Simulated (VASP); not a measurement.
# Lattice of HfTe3 across functionals

Aim: relax HfTe3 with several functionals, and compare the cells. The levels: LDA, PBEsol, r2SCAN, r2SCAN + rVV10, vdW-DF-cx, optB88-vdW, SCAN and rev-vdW-DF2. The start is a computed cell from the Materials Project.

Calculated with VASP 6.6.1; LDA; plane waves and PAW (Hf_pv, Te), in the first sound run; inputs show where later runs differ.

### Step 1. The starting structure

Before any relaxation, the start is as follows. The structure is monoclinic, space group P2_1/m (No. 11). Conventional cell: a = 5.947 Å, b = 3.985 Å, c = 10.419 Å, α = 90.00°, β = 97.83°, γ = 90.00°. Nearest to Hf lie 8 Te at 2.93 to 3.19 Å. Nearest to Te lie 1 Te at 2.77 Å and 2 Hf at 2.95 Å. Nearest to Te lie 4 Hf at 2.93 to 3.19 Å. Nearest to Te lie 1 Te at 2.77 Å and 2 Hf at 2.97 Å. Farther neighbours and most contacts between anions are not listed.

Structure file:

```
Hf Te
1.0
     5.94675    0.00000    0.00000
     0.00000    3.98451    0.00000
    -1.41911    0.00000   10.32160
Hf Te
2 6
Cartesian
  1.4826 2.9884 1.6414
  3.0451 0.9961 8.6802
  1.6436 2.9884 7.0184
  2.8841 0.9961 3.3032
  4.4648 2.9884 0.5112
  0.0628 0.9961 9.8104
  4.4106 2.9884 6.9498
  0.1171 0.9961 3.3718
```

### Step 2. Relaxation with LDA

The start need not lie at this functional's minimum. ISIF = 3 frees volume, shape and positions, and EDIFFG sets the threshold on forces and stress at which the search stops. LDA, the lowest rung, knows the local density alone.

The input, INCAR:

```
SYSTEM = HfTe3
PREC = Accurate
ENCUT = 520
EDIFF = 1E-06
NELM = 100
ISMEAR = -1
SIGMA = 0.05
LREAL = .FALSE.
ALGO = Normal
GGA = CA
NBANDS = 36
LASPH = .TRUE.
LORBIT = 11
LWAVE = .FALSE.
LCHARG = .FALSE.
KPAR = 8
IBRION = 2
NSW = 60
ISIF = 3
EDIFFG = -0.01
```

The input, POSCAR:

```
HfTe3
1.0
    5.9467529013      0.0000000000      0.0000000000
    0.0000000000      3.9845076400      0.0000000000
   -1.4191061618      0.0000000000     10.3215976406
Hf Te
2 6
Direct
    0.2872549200      0.7500000000      0.1590253700
    0.7127450800      0.2500000000      0.8409746300
    0.4386488800      0.7500000000      0.6799736000
    0.5613511200      0.2500000000      0.3200264000
    0.7626237900      0.7500000000      0.0495296300
    0.2373762100      0.2500000000      0.9504703700
    0.9023559000      0.7500000000      0.6733292700
    0.0976441000      0.2500000000      0.3266707300
```

The input, KPOINTS:

```
Automatic mesh
0
Gamma
4 6 3
0 0 0
```

Potentials, in the order of the species: Hf_pv and Te (PBE family, release 64).

Command:

```sh
mpirun -np 8 vasp_std
```

What it wrote:

```text
[banner, memory and clock lines left out]
running    8 mpi-ranks, on    1 nodes
 distrk:  each k-point on    1 cores,    8 groups
 distr:  one band on    1 cores,    1 groups

 POSCAR found type information on POSCAR HfTe
 POSCAR found :  2 types and       8 ions
|                                                                             |
|           W    W    AA    RRRRR   N    N  II  N    N   GGGG   !!!           |
|           W    W   A  A   R    R  NN   N  II  NN   N  G    G  !!!           |
|           W    W  A    A  R    R  N N  N  II  N N  N  G       !!!           |
|           W WW W  AAAAAA  RRRRR   N  N N  II  N  N N  G  GGG   !            |
|           WW  WW  A    A  R   R   N   NN  II  N   NN  G    G                |
|           W    W  A    A  R    R  N    N  II  N    N   GGGG   !!!           |
|                                                                             |
|     For optimal performance we recommend to set                             |
|       NCORE = 2 up to number-of-cores-per-socket                            |
|     NCORE specifies how many cores store one orbital (NPAR=cpu/NCORE).      |
|     This setting can greatly improve the performance of VASP for DFT.       |
|     The default, NCORE=1 might be grossly inefficient on modern             |
|     multi-core architectures or massively parallel machines. Do your        |
|     Unfortunately you need to use the default for GW and RPA                |
|     calculations (for HF NCORE is supported but not extensively tested      |
|     yet).                                                                   |
|                                                                             |

|                                                                             |
|               ----> ADVICE to this user running VASP <----                  |
|                                                                             |
|     You enforced a specific xc type in the INCAR file but a different       |
|     [... a line on the potential file left out ...]
|     I HOPE YOU KNOW WHAT YOU ARE DOING!                                     |
|                                                                             |

 LDA part: xc-table for (Slater(with rela. corr.)+CA(PZ))
 , standard interpolation
 POSCAR, INCAR and KPOINTS ok, starting setup
 FFT: planning ... GRIDC
 FFT: planning ... GRID_SOFT
 FFT: planning ... GRID
 WAVECAR not read
 entering main loop
       N       E                     dE             d eps       ncg     rms          rms(c)
DAV:   1     0.280492479168E+03    0.28049E+03   -0.24308E+04  2168   0.131E+03
DAV:   2    -0.259305869180E+02   -0.30642E+03   -0.29824E+03  2472   0.256E+02
DAV:   3    -0.501976651957E+02   -0.24267E+02   -0.23787E+02  2460   0.586E+01
DAV:   4    -0.509464321563E+02   -0.74877E+00   -0.74464E+00  2824   0.113E+01
DAV:   5    -0.509669810371E+02   -0.20549E-01   -0.20520E-01  2880   0.180E+00    0.537E+01
DAV:   6    -0.493435108670E+02    0.16235E+01   -0.54393E+00  2340   0.727E+00    0.360E+01
DAV:   7    -0.492063175681E+02    0.13719E+00   -0.16742E+00  2456   0.520E+00    0.387E+00
DAV:   8    -0.491458698477E+02    0.60448E-01   -0.35180E-01  2588   0.225E+00    0.204E+00
DAV:   9    -0.491438386657E+02    0.20312E-02   -0.31772E-02  2504   0.640E-01    0.116E+00
DAV:  10    -0.491426087432E+02    0.12299E-02   -0.98191E-03  2584   0.373E-01    0.436E-01
DAV:  11    -0.491424135027E+02    0.19524E-03   -0.20216E-03  2656   0.144E-01    0.129E-01
DAV:  12    -0.491423988150E+02    0.14688E-04   -0.15108E-04  2480   0.456E-02    0.913E-02
DAV:  13    -0.491423979918E+02    0.82325E-06   -0.13497E-05  2760   0.144E-02    0.337E-02
DAV:  14    -0.491423946476E+02    0.33442E-05   -0.13411E-05  2372   0.125E-02    0.187E-02
DAV:  15    -0.491423946225E+02    0.25113E-07   -0.23421E-06  1680   0.530E-03
   1 F= -.49142395E+02 E0= -.49125862E+02  d E =-.491424E+02
 curvature:   0.00 expect dE= 0.000E+00 dE for cont linesearch  0.000E+00
 trial: gam= 0.00000 g(F)=  0.529E-01 g(S)=  0.561E+00 ort = 0.000E+00 (trialstep = 0.100E+01)
 search vector abs. value=  0.614E+00
 bond charge predicted
       N       E                     dE             d eps       ncg     rms          rms(c)
DAV:   1    -0.509447243503E+02   -0.18023E+01   -0.48277E+01  2016   0.311E+01    0.196E+01
DAV:   2    -0.498228310223E+02    0.11219E+01   -0.27478E+00  2088   0.712E+00    0.423E+00
DAV:   3    -0.494264829575E+02    0.39635E+00   -0.49486E-01  2344   0.305E+00    0.168E+00
DAV:   4    -0.493120693724E+02    0.11441E+00   -0.17507E-01  2364   0.175E+00    0.139E+00
DAV:   5    -0.493031530506E+02    0.89163E-02   -0.17590E-02  2652   0.508E-01    0.138E+00
DAV:   6    -0.493006003168E+02    0.25527E-02   -0.45991E-03  2380   0.257E-01    0.199E-01
DAV:   7    -0.493006356722E+02   -0.35355E-04   -0.41645E-04  2736   0.765E-02    0.152E-01
DAV:   8    -0.493006342650E+02    0.14072E-05   -0.43869E-05  2484   0.280E-02    0.728E-02
DAV:   9    -0.493006318203E+02    0.24447E-05   -0.75239E-06  2432   0.972E-03    0.394E-02
DAV:  10    -0.493006316924E+02    0.12787E-06   -0.88333E-07  1340   0.383E-03
   2 F= -.49300632E+02 E0= -.49285041E+02  d E =-.158237E+00
[... from here on, the cycles between the ionic steps are left out ...]
   3 F= -.49357045E+02 E0= -.49340959E+02  d E =-.214651E+00
   4 F= -.49466479E+02 E0= -.49452678E+02  d E =-.109433E+00
   5 F= -.49476389E+02 E0= -.49462996E+02  d E =-.119344E+00
   6 F= -.49506162E+02 E0= -.49493014E+02  d E =-.297722E-01
   7 F= -.49506568E+02 E0= -.49493453E+02  d E =-.301785E-01
   8 F= -.49517212E+02 E0= -.49504263E+02  d E =-.106440E-01
   9 F= -.49519685E+02 E0= -.49506676E+02  d E =-.131171E-01
  10 F= -.49524965E+02 E0= -.49511972E+02  d E =-.528034E-02
  11 F= -.49538484E+02 E0= -.49525754E+02  d E =-.187994E-01
  12 F= -.49553911E+02 E0= -.49543358E+02  d E =-.342261E-01
  13 F= -.49554299E+02 E0= -.49544111E+02  d E =-.346136E-01
  14 F= -.49554444E+02 E0= -.49544196E+02  d E =-.347593E-01
  15 F= -.49559062E+02 E0= -.49548708E+02  d E =-.461832E-02
  16 F= -.49564259E+02 E0= -.49553477E+02  d E =-.981450E-02
  17 F= -.49567176E+02 E0= -.49556128E+02  d E =-.291743E-02
  18 F= -.49571946E+02 E0= -.49559933E+02  d E =-.768691E-02
  19 F= -.49572220E+02 E0= -.49559898E+02  d E =-.796108E-02
  20 F= -.49574453E+02 E0= -.49562084E+02  d E =-.223343E-02
  21 F= -.49577329E+02 E0= -.49564811E+02  d E =-.510920E-02
  22 F= -.49577801E+02 E0= -.49565266E+02  d E =-.472024E-03
  23 F= -.49577839E+02 E0= -.49565297E+02  d E =-.510196E-03
  24 F= -.49578058E+02 E0= -.49565473E+02  d E =-.219291E-03
  25 F= -.49578126E+02 E0= -.49565496E+02  d E =-.286788E-03
  26 F= -.49578351E+02 E0= -.49565759E+02  d E =-.224743E-03
  27 F= -.49578520E+02 E0= -.49566007E+02  d E =-.393764E-03
  28 F= -.49578645E+02 E0= -.49566236E+02  d E =-.125403E-03
  29 F= -.49578647E+02 E0= -.49566229E+02  d E =-.126986E-03
  30 F= -.49578754E+02 E0= -.49566365E+02  d E =-.106956E-03
  31 F= -.49578773E+02 E0= -.49566402E+02  d E =-.126335E-03
 curvature:  -1.82 expect dE=-0.109E-03 dE for cont linesearch -0.183E-08
 trial: gam= 0.27817 g(F)=  0.334E-04 g(S)=  0.269E-04 ort =-0.691E-06 (trialstep = 0.979E+00)
 search vector abs. value=  0.965E-04
 bond charge predicted
       N       E                     dE             d eps       ncg     rms          rms(c)
DAV:   1    -0.495788593594E+02   -0.85853E-04   -0.44870E-03  2016   0.311E-01    0.128E-01
DAV:   2    -0.495788315543E+02    0.27805E-04   -0.28446E-04  2196   0.731E-02    0.323E-02
DAV:   3    -0.495788157718E+02    0.15783E-04   -0.19106E-05  2476   0.198E-02    0.159E-02
DAV:   4    -0.495788098789E+02    0.58929E-05   -0.80827E-06  2340   0.121E-02    0.835E-03
DAV:   5    -0.495788091692E+02    0.70966E-06   -0.12312E-06  1304   0.476E-03
  32 F= -.49578809E+02 E0= -.49566431E+02  d E =-.361676E-04
 trial-energy change:   -0.000036  1 .order   -0.000041   -0.000059   -0.000022
 step:   1.5735(harm=  1.5735)  dis= 0.00132  next Energy=   -49.578820 (dE=-0.473E-04)
 reached required accuracy - stopping structural energy minimisation
```

The job ended after 7.8 min (8 MPI ranks of AMD EPYC 9R45, shared host; peak memory 3.4 GiB; 50 min of CPU time).

The logs omit lines about the potential files and the build; timing stands in the text.

From OUTCAR (step 2):

```text
ion  position               nearest neighbor table
   1  0.287  0.750  0.159-   6 2.93   6 2.93   4 2.95   4 2.95   8 2.97   8 2.97   5 3.17   5 3.19

  LATTYP: Found a simple monoclinic cell.
 ALAT       =     5.9467529013
 B/A-ratio  =     0.6700308061
 C/A-ratio  =     1.7519975751
 COS(beta)  =    -0.1362076474

 Subroutine GETGRP returns: Found  4 space group operations
 (whereof  2 operations were pure point group operations)

The static configuration has the point symmetry S_2 .
 The point group associated with its full space group is C_2h.

 Found     28 irreducible k-points:

   k-points           NKPTS =     28   k-points in BZ     NKDIM =     28   number of bands    NBANDS=     36

   dimension x,y,z NGX =    48 NGY =   30 NGZ =   80
   dimension x,y,z NGXF=    96 NGYF=   60 NGZF=  160

   ENCUT  =  520.0 eV  38.22 Ry    6.18 a.u.  11.06  7.41 19.37*2*pi/ulx,y,z

   NELECT =      56.0000    total number of electrons

 k-points in reciprocal lattice and weights: Automatic mesh
   0.00000000  0.00000000  0.00000000       0.014
   0.25000000  0.00000000  0.00000000       0.028
   0.50000000  0.00000000  0.00000000       0.014
   0.00000000  0.16666667  0.00000000       0.028
   0.25000000  0.16666667  0.00000000       0.056
   0.50000000  0.16666667  0.00000000       0.028
   0.00000000  0.33333333  0.00000000       0.028
   0.25000000  0.33333333  0.00000000       0.056
   0.50000000  0.33333333  0.00000000       0.028
[...]
0.50000000  0.50000000  0.33333333       0.028
  -0.25000000  0.50000000  0.33333333       0.028

 average (electrostatic) potential at core
       1 -35.6085       2 -35.6085       3 -87.1856       4 -87.1856       5 -87.0962
       6 -87.0962       7 -87.1908       8 -87.1908

 E-fermi :   6.5949

 k-point     1 :       0.0000    0.0000    0.0000
  band No.  band energies     occupation
    ...
     21       5.1791      2.00000
     22       5.3362      2.00000
     23       5.6450      2.00000
     24       6.0918      1.99991
     25       6.5755      1.19146
     26       6.6798      0.30951
     27       6.7667      0.06233
     28       7.3114      0.00000
     29       7.3665      0.00000
     30       7.6041      0.00000
    ...

 k-point     2 :       0.2500    0.0000    0.0000
  band No.  band energies     occupation
    ...
     22       5.2312      2.00000
     23       5.3470      2.00000
     24       6.2396      1.99836
     25       6.2849      1.99595
     26       6.4062      1.95509
     27       6.8401      0.01471
     28       7.2070      0.00001
     29       7.4077      0.00000
     30       7.5643      0.00000
     31       8.0384      0.00000
    ...

 k-point     3 :       0.5000    0.0000    0.0000
  band No.  band energies     occupation
    ...
     22       5.1471      2.00000
     23       5.3242      2.00000
     24       5.6004      2.00000
     25       5.6548      2.00000
     26       5.6844      2.00000
     27       6.7160      0.16302
     28       6.8437      0.01371
     29       7.0628      0.00017
     30       7.1012      0.00008
     31       7.4517      0.00000
    ...

  Total        0.0537426      0.0073572      0.0115452      0.0000000      0.0000000      0.0192427
  in kB        0.3987346      0.0545858      0.0856581      0.0000000      0.0000000      0.1427685
  external PRESSURE =       0.1796595 kB  Pullay stress =       0.0000000 kB

  energy-cutoff  :      520.00
  volume of cell :      215.95
      direct lattice vectors                 reciprocal lattice vectors
     5.865411629  0.000000000  0.011464981     0.170444484  0.000000000  0.023806542
     0.000000000  3.726572718  0.000000000     0.000000000  0.268343080  0.000000000
    -1.379532131  0.000000000  9.876850056    -0.000197851  0.000000000  0.101219220

 POSITION                                       TOTAL-FORCE (eV/Angst)
 -----------------------------------------------------------------------------------
      1.46673      2.79493      1.66140        -0.005655      0.000000      0.000622
      3.01915      0.93164      8.22691         0.005655     -0.000000     -0.000622
      1.57129      2.79493      6.55478         0.007739     -0.000000      0.000086
      2.91459      0.93164      3.33353        -0.007739     -0.000000     -0.000086
      4.40299      2.79493      0.57104        -0.005106     -0.000000      0.006195
      0.08289      0.93164      9.31728         0.005106     -0.000000     -0.006195
      4.45074      2.79493      6.51898         0.004463      0.000000      0.001458
      0.03514      0.93164      3.36933        -0.004463     -0.000000     -0.001458
 -----------------------------------------------------------------------------------
    total drift:                                0.000000     -0.000000      0.000000

  FREE ENERGIE OF THE ION-ELECTRON SYSTEM (eV)
  ---------------------------------------------------
  free  energy   TOTEN  =       -49.5788091692 eV

  energy  without entropy=      -49.5540525691  energy(sigma->0) =      -49.56643087

 reached required accuracy - stopping structural energy minimisation

 total charge
# of ion       s       p       d       tot
------------------------------------------
    1        0.283   6.388   1.612   8.283
    2        0.283   6.388   1.612   8.283
    3        1.415   1.947   0.052   3.413
    4        1.415   1.947   0.052   3.413
    5        1.375   2.006   0.044   3.426
    6        1.375   2.006   0.044   3.426
    7        1.414   1.946   0.051   3.411
    8        1.414   1.946   0.051   3.411
--------------------------------------------------
tot          8.975  24.574   3.516  37.065

[... 3 further parts left out ...]
```

The k-mesh is coarse for a metal. The bonds form layers, held to each other by dispersion, which LDA lacks; its overbinding stands in for it by accident. Harder data sets than Hf_pv exist (the GW ones), and pressures, volumes and forces can shift noticeably with them. The PAW data sets were made with PBE, though LDA sets exist; this is a small mismatch. After so large a change of volume the plane waves of the start cell no longer fit, so the final stress carries a basis-set error. The run keeps the 4 symmetry operations of its start, so it cannot find a distortion of lower symmetry.

Relaxation path (22 of 32):

| step | energy less that of the first step (eV) | largest force (eV/Å) | pressure (GPa) | volume (Å³) |
| --- | --- | --- | --- | --- |
| 1 | 0.0000 | 0.4506 | -3.48 | 244.57 |
| 2 | -0.1582 | 1.0636 | 3.11 | 221.75 |
| 4 | -0.3241 | 0.3697 | 0.20 | 226.53 |
| 5 | -0.3340 | 0.2776 | 0.13 | 225.52 |
| 7 | -0.3642 | 0.2021 | -0.38 | 225.66 |
| 8 | -0.3748 | 0.2079 | 0.17 | 223.41 |
| 10 | -0.3826 | 0.2198 | 0.58 | 221.41 |
| 11 | -0.3961 | 0.1899 | 0.45 | 220.65 |
| 13 | -0.4119 | 0.2565 | 0.14 | 218.66 |
| 14 | -0.4120 | 0.2360 | 0.16 | 218.80 |
| 16 | -0.4219 | 0.0689 | -0.65 | 219.95 |
| 17 | -0.4248 | 0.0631 | -0.52 | 219.44 |
| 19 | -0.4298 | 0.1518 | -0.02 | 217.45 |
| 20 | -0.4321 | 0.1241 | 0.01 | 217.15 |
| 22 | -0.4354 | 0.0315 | -0.01 | 216.58 |
| 23 | -0.4354 | 0.0358 | -0.07 | 216.73 |
| 25 | -0.4357 | 0.0192 | -0.01 | 216.52 |
| 26 | -0.4360 | 0.0246 | 0.01 | 216.38 |
| 28 | -0.4363 | 0.0141 | -0.04 | 216.24 |
| 29 | -0.4363 | 0.0161 | -0.04 | 216.23 |
| 31 | -0.4364 | 0.0141 | -0.02 | 216.08 |
| 32 | -0.4364 | 0.0080 | 0.02 | 215.95 |

```csv
cell as run,before,after,change
a (Å),5.947,5.865,-1.4 %
b (Å),3.985,3.727,-6.5 %
c (Å),10.419,9.973,-4.3 %
β (°),97.83,97.84,+0.0 %
volume (Å³/atom),30.57,26.99,-11.7 %
```

The atoms that moved most (Å, as changes of fractional coordinates times the final cell):

```csv
atom,dx,dy,dz,length
Te4,0.064,0.000,0.166,0.178
Te3,-0.064,0.000,-0.166,0.178
Te7,0.087,0.000,-0.142,0.166
Te8,-0.087,0.000,0.142,0.166
Hf1,0.001,0.000,0.087,0.087
Hf2,-0.001,0.000,-0.087,0.087
Te6,0.002,0.000,-0.073,0.073
Te5,-0.002,0.000,0.073,0.073
```

The relaxed structure:

```
Hf Te
1.0
     5.86541    0.00000    0.01146
     0.00000    3.72657    0.00000
    -1.37953    0.00000    9.87685
Hf Te
2 6
Direct
  0.28955 0.75000 0.16788
  0.71045 0.25000 0.83212
  0.42386 0.75000 0.66316
  0.57614 0.25000 0.33684
  0.76406 0.75000 0.05693
  0.23594 0.25000 0.94307
  0.91380 0.75000 0.65897
  0.08620 0.25000 0.34103
```

Numbers from this step:

```
electrons                       : 56
bands                           : 36
irreducible k-points            : 28
symmetry operations             : 4
free energy (TOTEN)             : -49.58 eV
energy at zero smearing         : -49.57 eV
Fermi energy                    : 6.595 eV
pressure                        : 0.01797 GPa
metallic                        : yes
SCF cycles over all ionic steps : 218
```

It ends with a largest force of 0.008 eV/Å and a pressure of 0.02 GPa. The conventional cell has a = 5.865, b = 3.727 and c = 9.973 Å.

(Part 1 of 4 ends here.)

[Lines on the potential files, build, host, timing and source positions are cut from VASP's logs without a mark.]

[Logs are printed without paths, hosts, clocks, repeated set-up lines and the standing remarks that a program may print on its own settings, such as how far it seeks lower states.]

[Hosts, paths, dates, database ids (printed as entryN), source tags and the programs' standing remarks are cut or masked in the printed files.]

[A measured line is paired with the nearest computed mode of its activity, which favours agreement.]

[In band tables of VASP the shares of atoms and orbitals are scaled to a sum of 1 inside the atoms' spheres.]
